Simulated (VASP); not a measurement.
Input of a VASP 6.6.1 run:

Contents of INCAR:

```
SYSTEM = LaS
AGGAC = 0.0 ; ALGO = Normal
CSHIFT = 0.1 ; EDIFF = 1E-6
ENCUT = 520 ; GGA = CX
ISIF = 2 ; ISMEAR = 0
LASPH = .TRUE. ; LCHARG = .FALSE.
LOPTICS = .TRUE. ; LREAL = .FALSE.
LUSE_VDW = .TRUE. ; LWAVE = .FALSE.
NBANDS = 32 ; NEDOS = 1000
NELM = 80 ; PREC = Accurate
SIGMA = 0.1
```

KPOINTS

```
k-points
0
G
  8 8 8
  0 0 0
```

File POSCAR:

```
LaS
4.1394
    0.000000000000      0.707107310238      0.707107310238
    0.707107310238      0.000000000000      0.707107310238
    0.707107310238      0.707107310238      0.000000000000
La S
1 1
Direct
   -0.0037780000      0.0129940000     -0.0096830000
    0.5166610000      0.4943620000      0.4916750000
```

Potentials or basis: VASP PAW PBE potentials, release 64 (La, S).

Run with:

```bash
$ cat potpaw_PBE.64/La/POTCAR potpaw_PBE.64/S/POTCAR > POTCAR
$ mpirun -np 1 vasp_std > vasp.out
```

Q: Estimate the band gap on the k mesh.

A: None (metal or under the smearing width).

Q: Estimate the pressure.

A: -1.3 GPa.

Dielectric function (mean over the directions given):
| energy (eV) | real part | imaginary part |
| --- | --- | --- |
| 0.26 | 13.79 | 3.18 |
| 0.73 | 3.97 | 2.60 |
| 1.26 | 7.39 | 1.37 |
| 1.72 | 6.84 | 2.05 |
| 2.25 | 6.95 | 2.57 |
| 2.78 | 4.55 | 3.24 |
| 3.24 | 5.98 | 1.81 |
| 3.77 | 7.33 | 1.86 |
| 4.30 | 7.35 | 2.67 |
| 4.77 | 9.31 | 5.12 |
| 5.30 | 5.78 | 8.87 |
| 5.83 | 3.06 | 8.18 |
| 6.29 | 2.42 | 6.84 |
| 6.82 | 1.82 | 7.57 |
| 7.28 | 1.11 | 5.73 |
| 7.81 | 0.55 | 8.63 |
| 8.34 | -2.78 | 4.76 |
| 8.81 | -3.24 | 3.69 |
| 9.34 | -1.60 | 2.17 |
| 9.87 | -1.76 | 1.74 |
| 10.33 | -0.68 | 1.02 |
| 10.86 | -0.15 | 1.41 |
| 11.39 | 0.08 | 1.12 |
| 11.85 | 0.34 | 1.38 |
| 12.38 | 0.78 | 1.37 |
| 12.91 | 0.33 | 1.94 |
| 13.38 | -0.06 | 1.56 |
| 13.91 | 0.28 | 1.32 |
| 14.37 | 0.24 | 1.14 |
| 14.90 | 0.59 | 0.79 |
| 15.43 | 0.73 | 1.10 |
| 15.89 | 0.59 | 1.29 |
| 16.42 | 1.06 | 0.83 |
| 16.95 | 0.82 | 1.44 |
| 17.41 | 1.20 | 1.51 |
| 17.94 | 0.94 | 1.38 |
| 18.47 | 0.52 | 1.38 |
| 18.94 | 0.97 | 1.29 |
| 19.47 | 1.26 | 1.84 |
| 20.00 | 0.67 | 2.31 |

Caveat: spectra need much finer meshes, so this one isn't converged; independent-particle spectra lack excitons; the intraband (Drude) part of a metal's response may be missing; the PAW data sets were made with another functional, which shifts forces and pressure a little. The run has no spin-orbit coupling, so splittings on La are missing.

Run time: the VASP run behind this (2 atoms in its input) needed 3.5 min of wall time on one MPI rank of Intel Xeon Platinum 8559C (Emerald Rapids). The host was shared with other jobs, which can slow a run.
